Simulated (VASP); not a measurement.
# TaRu in VASP: further runs

The runs below take TaRu through single point, relaxation of the atoms, with PBEsol.

Everything below comes from runs of VASP 6.6.1. Logs are shortened: lines on timing, memory, paths and dates and some standing lists are left out, and cuts for length are marked.

## (1) The cell of the first run

The typed cell holds 2 atoms: a = 3.187 Å, b = 3.187 Å, c = 3.187 Å, α = 90.00°, β = 90.00°, γ = 90.00°.

## (2) Single point, PBEsol

The input, INCAR:

```
SYSTEM = TaRu
PREC     = Accurate       ! precision mode
ENCUT    = 500            ! plane-wave cutoff, eV
EDIFF    = 1E-6           ! SCF threshold, eV
ISMEAR   = -1             ! smearing method
SIGMA    = 0.1            ! smearing width, eV
LREAL    = .FALSE.        ! projectors in reciprocal space
LASPH    = .TRUE.         ! aspherical terms in the spheres
NELM     = 120            ! most SCF steps
ALGO     = Normal         ! electronic algorithm
ISIF     = 2              ! what is computed and relaxed
LWAVE    = .FALSE.        ! write WAVECAR
LCHARG   = .TRUE.         ! write CHGCAR
GGA      = PS             ! functional
LELF     = .TRUE.         ! ELF
LVHAR    = .TRUE.       
NBANDS   = 20             ! bands
GGA_COMPAT= .FALSE.
```

The input, KPOINTS:

```
regular mesh
0
G
  6 6 6
  0 0 0
```

The input, POSCAR:

```
TaRu
1.0
    3.1870000000      0.0000000000      0.0000000000
    0.0000000000      3.1870000000      0.0000000000
    0.0000000000      0.0000000000      3.1870000000
Ta Ru
1 1
Direct
    0.5037906925      0.5024935245      0.5065942795
    0.0038141681      0.0025178703      0.0065707661
```

Potentials or basis: VASP PAW PBE potentials, release 64 (Ta_pv, Ru_pv).

On the command line:

```sh
> cat potpaw_PBE.64/Ta_pv/POTCAR potpaw_PBE.64/Ru_pv/POTCAR > POTCAR
> mpirun -np 1 vasp_std > vasp.out
```

OUTCAR:

```text
SYSTEM = TaRu
   PREC = Accurate
   ENCUT = 500
   EDIFF = 1E-6
   ISMEAR = -1
   LREAL = .FALSE.
   LASPH = .TRUE.
   NELM = 120
   ISIF = 2
   GGA = PS

 ion  position               nearest neighbor table
   1  0.504  0.502  0.507-   2 2.76   2 2.76   2 2.76   2 2.76   2 2.76   2 2.76   2 2.76   2 2.76

   2  0.004  0.003  0.007-   1 2.76   1 2.76   1 2.76   1 2.76   1 2.76   1 2.76   1 2.76   1 2.76

  LATTYP: Found a simple cubic cell.
 ALAT       =     3.1870000000

  Lattice vectors:

 A1 = (   3.1870000000,   0.0000000000,   0.0000000000)
 A2 = (   0.0000000000,   3.1870000000,   0.0000000000)
 A3 = (   0.0000000000,   0.0000000000,   3.1870000000)

Analysis of symmetry for initial positions (statically):
=====================================================================
 Subroutine PRICEL returns:
 Original cell was already a primitive cell.

 Routine SETGRP: Setting up the symmetry group for a
 simple cubic supercell.

 Subroutine GETGRP returns: Found  6 space group operations
 (whereof  1 operations were pure point group operations)
 out of a pool of 48 trial point group operations.

The static configuration has the point symmetry C_1 .
 The point group associated with its full space group is C_3v.

Analysis of symmetry for dynamics (positions and initial velocities):
=====================================================================
 Subroutine PRICEL returns:
 Original cell was already a primitive cell.

 Routine SETGRP: Setting up the symmetry group for a
 simple cubic supercell.

 Subroutine GETGRP returns: Found  6 space group operations
 (whereof  1 operations were pure point group operations)
 out of a pool of 48 trial point group operations.

The dynamic configuration has the point symmetry C_1 .
 The point group associated with its full space group is C_3v.

 Subroutine INISYM returns: Found  6 space group operations
 (whereof  1 operations are pure point group operations),
 and found     1 'primitive' translations

----------------------------------------------------------------------------------------

                                     Primitive cell

  volume of cell :      32.3703

  direct lattice vectors                    reciprocal lattice vectors
     3.187000000  0.000000000  0.000000000     0.313774710  0.000000000  0.000000000
     0.000000000  3.187000000  0.000000000     0.000000000  0.313774710  0.000000000
[... 74 lines left out ...]
   NGXF,Y,Z  is equivalent  to a cutoff of  25.04, 25.04, 25.04 a.u.
 SYSTEM =  TaRu
   PREC   = accura    normal or accurate (medium, high low for compatibility)
   ISTART =      0    job   : 0-new  1-cont  2-samecut
   ICHARG =      2    charge: 1-file 2-atom 10-const
   ISPIN  =      1    spin polarized calculation?
   LNONCOLLINEAR =      F non collinear calculations
   LSORBIT =      F    spin-orbit coupling
   LASPH  =      T    aspherical Exc in radial PAW
   ENCUT  =  500.0 eV  36.75 Ry    6.06 a.u.   5.81  5.81  5.81*2*pi/ulx,y,z
   NELM   =    120;   NELMIN=  2; NELMDL= -5     # of ELM steps
   EDIFF  = 0.1E-05   stopping-criterion for ELM
   LREAL  =      F    real-space projection
   EDIFFG = 0.1E-04   stopping-criterion for IOM
   NSW    =      0    number of steps for IOM
   IBRION =     -1    ionic relax: 0-MD 1-quasi-New 2-CG
   NFREE  =      0    steps in history (QN), initial steepest desc. (CG)
   ISIF   =      2    stress and relaxation
   ISYM   =      2    0-nonsym 1-usesym 2-fastsym
   POTIM  = 0.5000    time-step for ionic-motion
   TEBEG  =    0.0;   TEEND  =   0.0 temperature during run
   PSTRESS=    0.0 pullay stress
   NELECT =      25.0000    total number of electrons
   NUPDOWN=      -1.0000    fix difference up-down
   EMIN   =  10.00;   EMAX   =-10.00  energy-range for DOS
   EFERMI =   0.00;   METHOD = LEGACY
   ISMEAR =    -1;   SIGMA  =   0.10  broadening in eV -4-tet -1-fermi 0-gaus
   EFERMI_NEDOS =   21; number of points for ismear=-14 and -15
   IALGO  =     38    algorithm
   IMIX   =      4    mixing-type and parameters
     AMIX     =   0.40;   BMIX     =  1.00
     AMIX_MAG =   1.60;   BMIX_MAG =  1.00
  volume/ion in A,a.u.               =      16.19       109.22
  Fermi-wavevector in a.u.,A,eV,Ry     =   1.502010  2.838387 30.695199  2.256033
  Thomas-Fermi vector in A             =   2.613306
   LORBIT       =      0    0 simple, 1 ext, 2 COOP (PROOUT), +10 PAW based schemes
   GGA     = PS    functional components
   LHFCALC =     F    Hartree Fock is set to
   AEXX    =    0.0000 exact exchange contribution
   IVDW    =     0    specifies the selected vdW correction
   LEPSILON=     F    determine dielectric tensor
   LRPA    =     F    only Hartree local field effects (RPA)
 non-spin polarized calculation
  energy-cutoff  :      500.00
  volume of cell :       32.37
 maximum number of plane-waves:       840
   NGX = 11   NGY = 11   NGZ = 11

 number of electron      24.9999998 magnetization

 Free energy of the ion-electron system (eV)
  ---------------------------------------------------
  ext. energy  EPLUGINS =         0.00000000
  ---------------------------------------------------
  free energy    TOTEN  =       -23.23228500 eV

  energy without entropy =      -23.14353420  energy(sigma->0) =      -23.18790960

 E-fermi :   9.0614     XC(G=0): -13.2666

 val. band max:        9.0601644822   @ k =   0.3333   0.3333   0.5000
 cond. band min:       9.1005285213   @ k =   0.5000   0.0000   0.0000
 fundamental gap:      0.0403640390
 Fermi energy:         9.0614322112

 k-point     1 :       0.0000    0.0000    0.0000
  band No.  band energies     occupation
      1     -33.9773      2.00000
      2     -33.9773      2.00000
      3     -33.9773      2.00000
      4     -25.8683      2.00000
      5     -25.8683      2.00000
      6     -25.8683      2.00000
[... 541 lines left out ...]
     19      18.7440      0.00000
     20      19.4195      0.00000

 [... further k-points ...]
[... 5 lines left out ...]
  --------------------------------------------------------------------------------------
  -------------------------------------------------------------------------------------
  Total       -2.1517236     -2.1517236     -2.1517236      0.0000380     -0.0000380     -0.0000380
  in kB     -106.5003112   -106.5003112   -106.5003112      0.0018801     -0.0018801     -0.0018801
  external PRESSURE =    -106.5003112 kB  Pullay stress =       0.0000000 kB

 VOLUME and BASIS-vectors are now :
 -----------------------------------------------------------------------------
  energy-cutoff  :      500.00
  volume of cell :       32.37
      direct lattice vectors                 reciprocal lattice vectors
     3.187000000  0.000000000  0.000000000     0.313774710  0.000000000  0.000000000
     0.000000000  3.187000000  0.000000000     0.000000000  0.313774710  0.000000000
     0.000000000  0.000000000  3.187000000     0.000000000  0.000000000  0.313774710

 POSITION                                       TOTAL-FORCE (eV/Angst)
 -----------------------------------------------------------------------------------
      1.60558      1.60145      1.61452         0.000378      0.000378     -0.000378
      0.01216      0.00802      0.02094        -0.000378     -0.000378      0.000378
 -----------------------------------------------------------------------------------
    total drift:                                0.000943     -0.001906     -0.000926

  FREE ENERGIE OF THE ION-ELECTRON SYSTEM (eV)
  ---------------------------------------------------
  free  energy   TOTEN  =       -23.2322849984 eV

  energy  without entropy=      -23.1435341970  energy(sigma->0) =      -23.18790960
```

OSZICAR:

```text
N       E                     dE             d eps       ncg     rms          rms(c)
DAV:   1     0.223757784364E+03    0.22376E+03   -0.13727E+04  1280   0.124E+03
DAV:   2    -0.190489621050E+02   -0.24281E+03   -0.23778E+03  1384   0.391E+02
DAV:   3    -0.245169528986E+02   -0.54680E+01   -0.54076E+01  1496   0.599E+01
DAV:   4    -0.245594996256E+02   -0.42547E-01   -0.42437E-01  1468   0.536E+00
DAV:   5    -0.245603143624E+02   -0.81474E-03   -0.81449E-03  1552   0.639E-01    0.179E+01
DAV:   6    -0.235285655866E+02    0.10317E+01   -0.21881E+00  1456   0.125E+01    0.706E+00
DAV:   7    -0.235638232979E+02   -0.35258E-01   -0.28351E+00  1420   0.859E+00    0.562E+00
DAV:   8    -0.232369347515E+02    0.32689E+00   -0.14589E+00  1404   0.695E+00    0.717E-01
DAV:   9    -0.232324377583E+02    0.44970E-02   -0.17805E-02  1472   0.985E-01    0.165E-01
DAV:  10    -0.232322893878E+02    0.14837E-03   -0.57655E-04  1632   0.191E-01    0.548E-02
DAV:  11    -0.232322871883E+02    0.21995E-05   -0.27499E-05  1452   0.367E-02    0.208E-02
DAV:  12    -0.232322849135E+02    0.22749E-05   -0.87614E-06  1488   0.223E-02    0.172E-03
DAV:  13    -0.232322849984E+02   -0.84910E-07   -0.14640E-07   900   0.286E-03
   1 F= -.23232285E+02 E0= -.23187910E+02  d E =-.887508E-01
```

Wall time 12 s (1 thread of Intel Xeon 8259CL, shared host); peak memory 0.15 GiB.

Results:

```
Free energy            : -23.2323 eV
Pressure               : -10.7 GPa
Band gap on the k mesh : zero (an odd number of electrons rules out a gap without spin polarisation)
```

Caveat: the cell stands under tension; the PAW data sets were made with another functional, which shifts forces and pressure a little; spin-orbit coupling is left out, which moves the levels of the heavy elements.

## (3) Relaxation of the atoms, PBEsol

The input, INCAR:

```
SYSTEM = TaRu
  PREC = Accurate
  ENCUT = 450
  EDIFF = 1E-7
  ISMEAR = -1
  SIGMA = 0.1
  LREAL = .FALSE.
  LASPH = .TRUE.
  NELM = 120
  ALGO = Normal
  ISIF = 2
  LWAVE = .FALSE.
  LCHARG = .FALSE.
  GGA = PS
  IBRION = 2
  NSW = 80
  EDIFFG = -0.02
  GGA_COMPAT = .FALSE.
  NELMIN = 4
```

KPOINTS is that of step 2.

The input, POSCAR:

```
TaRu
1.0
    3.1870000000      0.0000000000      0.0000000000
    0.0000000000      3.1870000000      0.0000000000
    0.0000000000      0.0000000000      3.1870000000
Ta Ru
1 1
Direct
    0.5000000000      0.5000000000      0.5000000000
    0.0000000000      0.0000000000      0.0000000000
```

Potentials or basis: VASP PAW PBE potentials, release 64 (Ta_pv, Ru_pv).

On the command line:

```sh
> cat potpaw_PBE.64/Ta_pv/POTCAR potpaw_PBE.64/Ru_pv/POTCAR > POTCAR
> mpirun -np 1 vasp_std > vasp.out
```

OUTCAR:

```text
SYSTEM = TaRu
   PREC = Accurate
   ENCUT = 450
   EDIFF = 1E-7
   ISMEAR = -1
   LREAL = .FALSE.
   LASPH = .TRUE.
   NELM = 120
   ISIF = 2
   GGA = PS
   IBRION = 2
   NSW = 80
   EDIFFG = -0.02
   NELMIN = 4

 ion  position               nearest neighbor table
   1  0.500  0.500  0.500-   2 2.76   2 2.76   2 2.76   2 2.76   2 2.76   2 2.76   2 2.76   2 2.76

   2  0.000  0.000  0.000-   1 2.76   1 2.76   1 2.76   1 2.76   1 2.76   1 2.76   1 2.76   1 2.76

  LATTYP: Found a simple cubic cell.
 ALAT       =     3.1870000000

  Lattice vectors:

 A1 = (   3.1870000000,   0.0000000000,   0.0000000000)
 A2 = (   0.0000000000,   3.1870000000,   0.0000000000)
 A3 = (   0.0000000000,   0.0000000000,   3.1870000000)

Analysis of symmetry for initial positions (statically):
=====================================================================
 Subroutine PRICEL returns:
 Original cell was already a primitive cell.

 Routine SETGRP: Setting up the symmetry group for a
 simple cubic supercell.

[... 159 lines left out ...]

  energy without entropy =      -23.14319184  energy(sigma->0) =      -23.18756900

 E-fermi :   9.0616     XC(G=0): -13.2667

 val. band max:        9.0603195855   @ k =   0.5000   0.3333   0.3333
 cond. band min:       9.1006199615   @ k =   0.5000   0.0000   0.0000
 fundamental gap:      0.0403003760
 Fermi energy:         9.0615504877

 k-point     1 :       0.0000    0.0000    0.0000
  band No.  band energies     occupation
      1     -33.9774      2.00000
      2     -33.9774      2.00000
      3     -33.9774      2.00000
      4     -25.8681      2.00000
      5     -25.8681      2.00000
      6     -25.8681      2.00000
[... 357 lines left out ...]
      3     -34.0510      2.00000
      4     -26.1281      2.00000
      5     -26.1281      2.00000
      6     -26.1281      2.00000
[... 8 lines left out ...]
     15      13.3267      0.00000
     16      13.3267      0.00000

------------------------ aborting loop because EDIFF is reached ----------------------------------------

  FORCE on cell =-STRESS in cart. coord.  units (eV):
  Direction    XX          YY          ZZ          XY          YZ          ZX
  --------------------------------------------------------------------------------------
  -------------------------------------------------------------------------------------
  Total       -2.1621466     -2.1621466     -2.1621466     -0.0000000      0.0000000      0.0000000
  in kB     -107.0161994   -107.0161994   -107.0161994     -0.0000000      0.0000000      0.0000000
  external PRESSURE =    -107.0161994 kB  Pullay stress =       0.0000000 kB

 VOLUME and BASIS-vectors are now :
 -----------------------------------------------------------------------------
  energy-cutoff  :      450.00
  volume of cell :       32.37
      direct lattice vectors                 reciprocal lattice vectors
     3.187000000  0.000000000  0.000000000     0.313774710  0.000000000  0.000000000
     0.000000000  3.187000000  0.000000000     0.000000000  0.313774710  0.000000000
     0.000000000  0.000000000  3.187000000     0.000000000  0.000000000  0.313774710

 POSITION                                       TOTAL-FORCE (eV/Angst)
 -----------------------------------------------------------------------------------
      1.59350      1.59350      1.59350         0.000000      0.000000      0.000000
      0.00000      0.00000      0.00000         0.000000      0.000000      0.000000
 -----------------------------------------------------------------------------------
    total drift:                                0.000000      0.000000     -0.000000

  FREE ENERGIE OF THE ION-ELECTRON SYSTEM (eV)
  ---------------------------------------------------
  free  energy   TOTEN  =       -23.2319461503 eV

  energy  without entropy=      -23.1431918449  energy(sigma->0) =      -23.18756900

 reached required accuracy - stopping structural energy minimisation
```

Run time: 8.6 s. Hardware: 1 thread of Intel Xeon 8259CL, shared host; peak memory 0.14 GiB.

What came out:

```
Free energy             : -23.2319 eV
Pressure after relaxing : -10.7 GPa
Band gap on the k mesh  : zero (an odd number of electrons rules out a gap without spin polarisation)
```

Final structure:
```cif
data_structure
_symmetry_space_group_name_H-M 'P 1'
_symmetry_Int_Tables_number 1
_cell_length_a 3.1870
_cell_length_b 3.1870
_cell_length_c 3.1870
_cell_angle_alpha 90.000
_cell_angle_beta 90.000
_cell_angle_gamma 90.000
_cell_volume 32.37
loop_
_atom_site_label
_atom_site_type_symbol
_atom_site_fract_x
_atom_site_fract_y
_atom_site_fract_z
_atom_site_occupancy
Ta1 Ta 0.50000 0.50000 0.50000 1
Ru1 Ru 0.00000 0.00000 0.00000 1
```

Levels at points of the mesh, in eV from the Fermi level:
```tsv
k point	band 10	band 11	band 12	band 13	band 14	band 15	band 16
(0.00, 0.00, 0.00)	-2.26	-2.26	-2.26	1.05	1.05	4.06	4.06
(0.50, 0.00, 0.00)	-2.26	-2.26	-2.25	-1.29	0.04	0.04	0.83
(0.50, 0.50, 0.00)	-3.94	-0.30	0.14	0.56	0.56	1.67	4.09
(0.50, 0.50, 0.50)	-2.86	-2.86	-2.86	-0.22	-0.22	4.27	4.27
```

Caveat: the relaxation stopped at its first step, so nothing moved; the PAW data sets were made with another functional, which shifts forces and pressure a little; spin-orbit coupling is left out, which moves the levels of the heavy elements.

The gap in the log of VASP goes by the Fermi energy; the results here count the filled bands.